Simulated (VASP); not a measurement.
# YSi2 (P6/mmm) in VASP: notebook

YSi2 is run at these levels: PBEsol; tasks: electric field gradients, single point.

Everything below comes from runs of VASP 6.6.1. Logs are shortened: lines on timing, memory, paths and dates and some standing lists are left out, and cuts for length are marked.

### Step 1. The cell of the first run

The structure is hexagonal, space group P6/mmm (No. 191). Conventional cell: a = 3.778 Å, b = 3.778 Å, c = 4.084 Å, α = 90.00°, β = 90.00°, γ = 120.00°. Y (site symmetry 6/mmm) has 12 Si at 2.99 Å and 6 Y at 3.78 Å within 3.9 Å. Si (site symmetry -6m2) has 3 Si at 2.18 Å and 6 Y at 2.99 Å within 3.0 Å.

### Step 2. Electric field gradients, PBEsol (16.83 Å³/atom)

Input file INCAR:

```
SYSTEM = YSi2
  ALGO = Normal
  EDIFF = 1E-8
  ENCUT = 520
  GGA = PS
  ISIF = 2
  ISMEAR = -1
  LASPH = .True.
  LCHARG = .False.
  LEFG = .True.
  LREAL = .False.
  LWAVE = .False.
  NBANDS = 16
  NELM = 60
  PREC = Accurate
  SIGMA = 0.05
```

Input file KPOINTS:

```
k-points
0
Gamma
  12 12 10
  0 0 0
```

Input file POSCAR:

```
YSi2
1.0
    3.7782380528      0.0000000000      0.0000000000
   -1.8891190263      3.2720501352      0.0000000000
    0.0000000000      0.0000000000      4.0840471951
Y Si
1 2
Direct
    0.0000000000      0.0000000000      0.0000000000
    0.3333333333      0.6666666667      0.5000000000
    0.6666666667      0.3333333333      0.5000000000
```

Potentials or basis: VASP PAW PBE potentials, release 64 (Y_sv, Si).

Run with:

```
cat potpaw_PBE.64/Y_sv/POTCAR potpaw_PBE.64/Si/POTCAR > POTCAR
mpirun -np 1 vasp_std > vasp.out
```

OUTCAR:

```text
SYSTEM = YSi2
   EDIFF = 1E-8
   ENCUT = 520
   GGA = PS
   ISIF = 2
   ISMEAR = -1
   LASPH = .True.
   LREAL = .False.
   NELM = 60
   PREC = Accurate

 ion  position               nearest neighbor table
   1  0.000  0.000  0.000-   2 2.99   3 2.99   2 2.99   3 2.99   2 2.99   2 2.99   3 2.99   3 2.99
                             3 2.99   3 2.99   2 2.99   2 2.99
   2  0.333  0.667  0.500-   3 2.18   3 2.18   3 2.18   1 2.99   1 2.99   1 2.99   1 2.99   1 2.99
                             1 2.99
   3  0.667  0.333  0.500-   2 2.18   2 2.18   2 2.18   1 2.99   1 2.99   1 2.99   1 2.99   1 2.99
                             1 2.99

  LATTYP: Found a hexagonal cell.
 ALAT       =     3.7782380528
 C/A-ratio  =     1.0809396174

  Lattice vectors:

 A1 = (   3.7782380528,   0.0000000000,   0.0000000000)
 A2 = (  -1.8891190263,   3.2720501352,   0.0000000000)
 A3 = (   0.0000000000,   0.0000000000,   4.0840471951)

Analysis of symmetry for initial positions (statically):
=====================================================================
 Subroutine PRICEL returns:
 Original cell was already a primitive cell.

 Routine SETGRP: Setting up the symmetry group for a
 hexagonal supercell.

 Subroutine GETGRP returns: Found 24 space group operations
 (whereof 24 operations were pure point group operations)
 out of a pool of 24 trial point group operations.

The static configuration has the point symmetry D_6h.

Analysis of symmetry for dynamics (positions and initial velocities):
=====================================================================
 Subroutine PRICEL returns:
 Original cell was already a primitive cell.

 Routine SETGRP: Setting up the symmetry group for a
 hexagonal supercell.

 Subroutine GETGRP returns: Found 24 space group operations
 (whereof 24 operations were pure point group operations)
 out of a pool of 24 trial point group operations.

The dynamic configuration has the point symmetry D_6h.

 Subroutine INISYM returns: Found 24 space group operations
 (whereof 24 operations are pure point group operations),
 and found     1 'primitive' translations

----------------------------------------------------------------------------------------

                                     Primitive cell

  volume of cell :      50.4894

  direct lattice vectors                    reciprocal lattice vectors
     3.778238053  0.000000000  0.000000000     0.264673635  0.152809395  0.000000000
    -1.889119026  3.272050135  0.000000000     0.000000000  0.305618789  0.000000000
     0.000000000  0.000000000  4.084047195     0.000000000  0.000000000  0.244855153

  length of vectors
     3.778238053  3.778238053  4.084047195     0.305618789  0.305618789  0.244855153

  position of ions in fractional coordinates (direct lattice)
     0.000000000  0.000000000  0.000000000
     0.333333333  0.666666667  0.500000000
     0.666666667  0.333333333  0.500000000

  ion indices of the primitive-cell ions
   primitive index   ion index
                 1           1
                 2           2
                 3           3

----------------------------------------------------------------------------------------

 KPOINTS: k-points

Automatic generation of k-mesh.
 Grid dimensions read from file:
 generate k-points for:   12   12   10

 Generating k-lattice:

  Cartesian coordinates                     Fractional coordinates (reciprocal lattice)
     0.022056136  0.012734116  0.000000000     0.083333333 -0.000000000  0.000000000
     0.000000000  0.025468232  0.000000000     0.000000000  0.083333333  0.000000000
     0.000000000  0.000000000  0.024485515     0.000000000  0.000000000  0.100000000

  Length of vectors
     0.025468232  0.025468232  0.024485515

  Shift w.r.t. Gamma in fractional coordinates (k-lattice)
     0.000000000  0.000000000  0.000000000

 Subroutine IBZKPT returns following result:
 ===========================================

 Found    114 irreducible k-points:

 Following reciprocal coordinates:
            Coordinates               Weight
  0.000000  0.000000  0.000000      1.000000
  0.083333  0.000000  0.000000      6.000000
  0.166667  0.000000  0.000000      6.000000
  0.250000  0.000000  0.000000      6.000000
  0.333333 -0.000000  0.000000      6.000000
  0.416667  0.000000  0.000000      6.000000
[... 16 lines left out ...]
  0.250000  0.000000  0.100000     12.000000
  0.333333 -0.000000  0.100000     12.000000
 [... further k-points ...]
   k-points           NKPTS =    114   k-points in BZ     NKDIM =    114   number of bands    NBANDS=     16
   number of dos      NEDOS =    301   number of ions     NIONS =      3
   total plane-waves  NPLWV =  23520
   dimension x,y,z NGX =    28 NGY =   28 NGZ =   30
   dimension x,y,z NGXF=    56 NGYF=   56 NGZF=   60
   ions per type =               1   2
   NGX,Y,Z   is equivalent  to a cutoff of  12.32, 12.32, 12.21 a.u.
   NGXF,Y,Z  is equivalent  to a cutoff of  24.64, 24.64, 24.42 a.u.
 SYSTEM =  YSi2
   PREC   = accura    normal or accurate (medium, high low for compatibility)
   ISTART =      0    job   : 0-new  1-cont  2-samecut
   ICHARG =      2    charge: 1-file 2-atom 10-const
   ISPIN  =      1    spin polarized calculation?
   LNONCOLLINEAR =      F non collinear calculations
   LSORBIT =      F    spin-orbit coupling
   LASPH  =      T    aspherical Exc in radial PAW
   ENCUT  =  520.0 eV  38.22 Ry    6.18 a.u.   7.03  7.03  7.59*2*pi/ulx,y,z
   NELM   =     60;   NELMIN=  2; NELMDL= -5     # of ELM steps
   EDIFF  = 0.1E-07   stopping-criterion for ELM
   LREAL  =      F    real-space projection
   EDIFFG = 0.1E-06   stopping-criterion for IOM
   NSW    =      0    number of steps for IOM
   IBRION =     -1    ionic relax: 0-MD 1-quasi-New 2-CG
   NFREE  =      0    steps in history (QN), initial steepest desc. (CG)
   ISIF   =      2    stress and relaxation
   ISYM   =      2    0-nonsym 1-usesym 2-fastsym
   POTIM  = 0.5000    time-step for ionic-motion
   TEBEG  =    0.0;   TEEND  =   0.0 temperature during run
   PSTRESS=    0.0 pullay stress
   NELECT =      19.0000    total number of electrons
   NUPDOWN=      -1.0000    fix difference up-down
   EMIN   =  10.00;   EMAX   =-10.00  energy-range for DOS
   EFERMI =   0.00;   METHOD = LEGACY
   ISMEAR =    -1;   SIGMA  =   0.05  broadening in eV -4-tet -1-fermi 0-gaus
   EFERMI_NEDOS =   21; number of points for ismear=-14 and -15
   IALGO  =     38    algorithm
   IMIX   =      4    mixing-type and parameters
     AMIX     =   0.40;   BMIX     =  1.00
     AMIX_MAG =   1.60;   BMIX_MAG =  1.00
  volume/ion in A,a.u.               =      16.83       113.57
  Fermi-wavevector in a.u.,A,eV,Ry     =   1.181933  2.233529 19.006856  1.396965
  Thomas-Fermi vector in A             =   2.318196
   LORBIT       =      0    0 simple, 1 ext, 2 COOP (PROOUT), +10 PAW based schemes
   GGA     = PS    functional components
   LHFCALC =     F    Hartree Fock is set to
   AEXX    =    0.0000 exact exchange contribution
   IVDW    =     0    specifies the selected vdW correction
   LEPSILON=     F    determine dielectric tensor
   LRPA    =     F    only Hartree local field effects (RPA)
 non-spin polarized calculation
  energy-cutoff  :      520.00
  volume of cell :       50.49
 maximum number of plane-waves:      1383
   NGX = 15   NGY = 15   NGZ = 15

 number of electron      18.9999998 magnetization

 Free energy of the ion-electron system (eV)
  ---------------------------------------------------
  ext. energy  EPLUGINS =         0.00000000
  ---------------------------------------------------
  free energy    TOTEN  =       -19.72129360 eV

  energy without entropy =      -19.70738417  energy(sigma->0) =      -19.71433889

 E-fermi :   8.2456     XC(G=0): -11.1704

 val. band max:        8.2443607410   @ k =   0.0000   0.0000   0.2000
 cond. band min:       8.2479131188   @ k =   0.2500   0.2500   0.1000
 fundamental gap:      0.0035523778
 Fermi energy:         8.2456014553

 k-point     1 :       0.0000    0.0000    0.0000
  band No.  band energies     occupation
      1     -34.0687      2.00000
      2     -14.2426      2.00000
      3     -14.0407      2.00000
      4     -14.0407      2.00000
      5      -4.9526      2.00000
      6       4.8134      2.00000
[... 8 lines left out ...]
     15      11.7457      0.00000
     16      11.7457      0.00000

 k-point     2 :       0.0833    0.0000    0.0000
  band No.  band energies     occupation
      1     -34.0669      2.00000
      2     -14.2383      2.00000
      3     -14.0664      2.00000
      4     -14.0461      2.00000
      5      -4.8483      2.00000
      6       4.2600      2.00000
[... 8 lines left out ...]
     15      11.7371      0.00000
     16      11.9679      0.00000

 k-point     3 :       0.1667    0.0000    0.0000
  band No.  band energies     occupation
      1     -34.0620      2.00000
      2     -14.2266      2.00000
      3     -14.1355      2.00000
      4     -14.0608      2.00000
      5      -4.5419      2.00000
      6       3.1310      2.00000
[... 8 lines left out ...]
     15      11.6233      0.00000
     16      12.5962      0.00000

 k-point     4 :       0.2500    0.0000    0.0000
  band No.  band energies     occupation
      1     -34.0553      2.00000
      2     -14.2274      2.00000
      3     -14.2105      2.00000
      4     -14.0807      2.00000
      5      -4.0503      2.00000
      6       1.8921      2.00000
[... 8 lines left out ...]
     15      12.6335      0.00000
     16      13.5428      0.00000
[... 324 lines left out ...]
 k-point    22 :       0.1667    0.0000    0.1000
  band No.  band energies     occupation
      1     -34.0614      2.00000
      2     -14.2464      2.00000
      3     -14.1328      2.00000
      4     -14.0594      2.00000
      5      -4.4671      2.00000
      6       3.1559      2.00000
[... 8 lines left out ...]
     15      11.5204      0.00000
     16      12.2139      0.00000

 k-point    23 :       0.2500    0.0000    0.1000
  band No.  band energies     occupation
      1     -34.0547      2.00000
      2     -14.2348      2.00000
      3     -14.2178      2.00000
      4     -14.0792      2.00000
      5      -3.9914      2.00000
      6       1.9071      2.00000
[... 8 lines left out ...]
     15      12.5934      0.00000
     16      13.1942      0.00000

 k-point    24 :       0.3333   -0.0000    0.1000
  band No.  band energies     occupation
      1     -34.0481      2.00000
      2     -14.3134      2.00000
      3     -14.2099      2.00000
      4     -14.0990      2.00000
      5      -3.3604      2.00000
      6       0.6995      2.00000
[... 8 lines left out ...]
     15      13.6790      0.00000
     16      14.4192      0.00000

 [... further k-points ...]
[... 5 lines left out ...]
  --------------------------------------------------------------------------------------
  -------------------------------------------------------------------------------------
  Total        7.1120251      7.1120251      0.5283596      0.0000000      0.0000000      0.0000000
  in kB      225.6855985    225.6855985     16.7664118      0.0000000      0.0000000      0.0000000
  external PRESSURE =     156.0458696 kB  Pullay stress =       0.0000000 kB

 VOLUME and BASIS-vectors are now :
 -----------------------------------------------------------------------------
  energy-cutoff  :      520.00
  volume of cell :       50.49
      direct lattice vectors                 reciprocal lattice vectors
     3.778238053  0.000000000  0.000000000     0.264673635  0.152809395  0.000000000
    -1.889119026  3.272050135  0.000000000     0.000000000  0.305618789  0.000000000
     0.000000000  0.000000000  4.084047195     0.000000000  0.000000000  0.244855153

 POSITION                                       TOTAL-FORCE (eV/Angst)
 -----------------------------------------------------------------------------------
      0.00000      0.00000      0.00000         0.000000      0.000000      0.000000
     -0.00000      2.18137      2.04202        -0.000000      0.000000      0.000000
      1.88912      1.09068      2.04202         0.000000      0.000000      0.000000
 -----------------------------------------------------------------------------------
    total drift:                               -0.000000      0.000000      0.000000

  FREE ENERGIE OF THE ION-ELECTRON SYSTEM (eV)
  ---------------------------------------------------
  free  energy   TOTEN  =       -19.7212936018 eV

  energy  without entropy=      -19.7073841723  energy(sigma->0) =      -19.71433889

 Electric field gradients (V/A^2)
---------------------------------------------------------------------
 ion       V_xx      V_yy      V_zz      V_xy      V_xz      V_yz
---------------------------------------------------------------------
   1      -0.300    -0.300     0.601     0.000    -0.000    -0.000
   2       0.576     0.576    -1.152     0.000     0.000    -0.000
   3       0.576     0.576    -1.152     0.000     0.000     0.000
---------------------------------------------------------------------

 Electric field gradients after diagonalization (V/A^2)
 (convention: |V_zz| > |V_xx| > |V_yy|)
----------------------------------------------------------------------
 ion       V_xx      V_yy      V_zz     asymmetry (V_yy - V_xx)/ V_zz
----------------------------------------------------------------------
   1      -0.300    -0.300     0.601       0.000
   2       0.576     0.576    -1.152       0.000
   3       0.576     0.576    -1.152       0.000
----------------------------------------------------------------------

           NMR quadrupolar parameters

 Cq : quadrupolar parameter    Cq=e*Q*V_zz/h
 eta: asymmetry parameters     (V_yy - V_xx)/ V_zz
 Q  : nuclear electric quadrupole moment in mb (millibarn)
----------------------------------------------------------------------
 ion       Cq(MHz)       eta       Q (mb)
----------------------------------------------------------------------
   1       0.001       0.000       1.000
   2      -0.003       0.000       1.000
   3      -0.003       0.000       1.000
----------------------------------------------------------------------
```

It took 91 s on 1 thread of Intel Xeon 6975P-C (Granite Rapids), shared host; peak memory 0.24 GiB.

Results:

* Free energy: -19.7213 eV
* Pressure: 15.6 GPa
* Band gap on the k mesh: zero (an odd number of electrons rules out a gap without spin polarisation)
* Largest electric field gradient by atom: Y +0.6; Si -1.2 V/Å²

Stress tensor (GPa, compression positive):
```
22.57  0.00  0.00
 0.00 22.57  0.00
 0.00  0.00  1.68
```

Levels at points of the mesh, in eV from the Fermi level:
```csv
k point,band 7,band 8,band 9,band 10,band 11,band 12
"(0.00, 0.00, 0.00)",-3.43,-3.20,-2.18,0.39,1.22,1.22
"(0.50, 0.00, 0.00)",-4.20,-3.49,-2.82,0.37,1.22,2.34
"(0.00, 0.00, 0.50)",-2.66,-2.66,-1.01,-1.01,0.60,0.60
"(0.50, 0.00, 0.50)",-4.91,-3.73,-3.33,-0.27,2.77,4.40
```

Electric field gradients, principal values (V/Å²):
```
atom   least  middle  greatest (by size)
 1 Y  -0.300  -0.300               0.601
2 Si   0.576   0.576              -1.152
3 Si   0.576   0.576              -1.152
```

Caveat: the cell stands under pressure; without QUAD_EFG the Cq values of the log hold for a quadrupole moment of 1 mb, not for the nuclei; the PAW data sets were made with another functional, which shifts forces and pressure a little.

(Continued in part 2 of 2.)
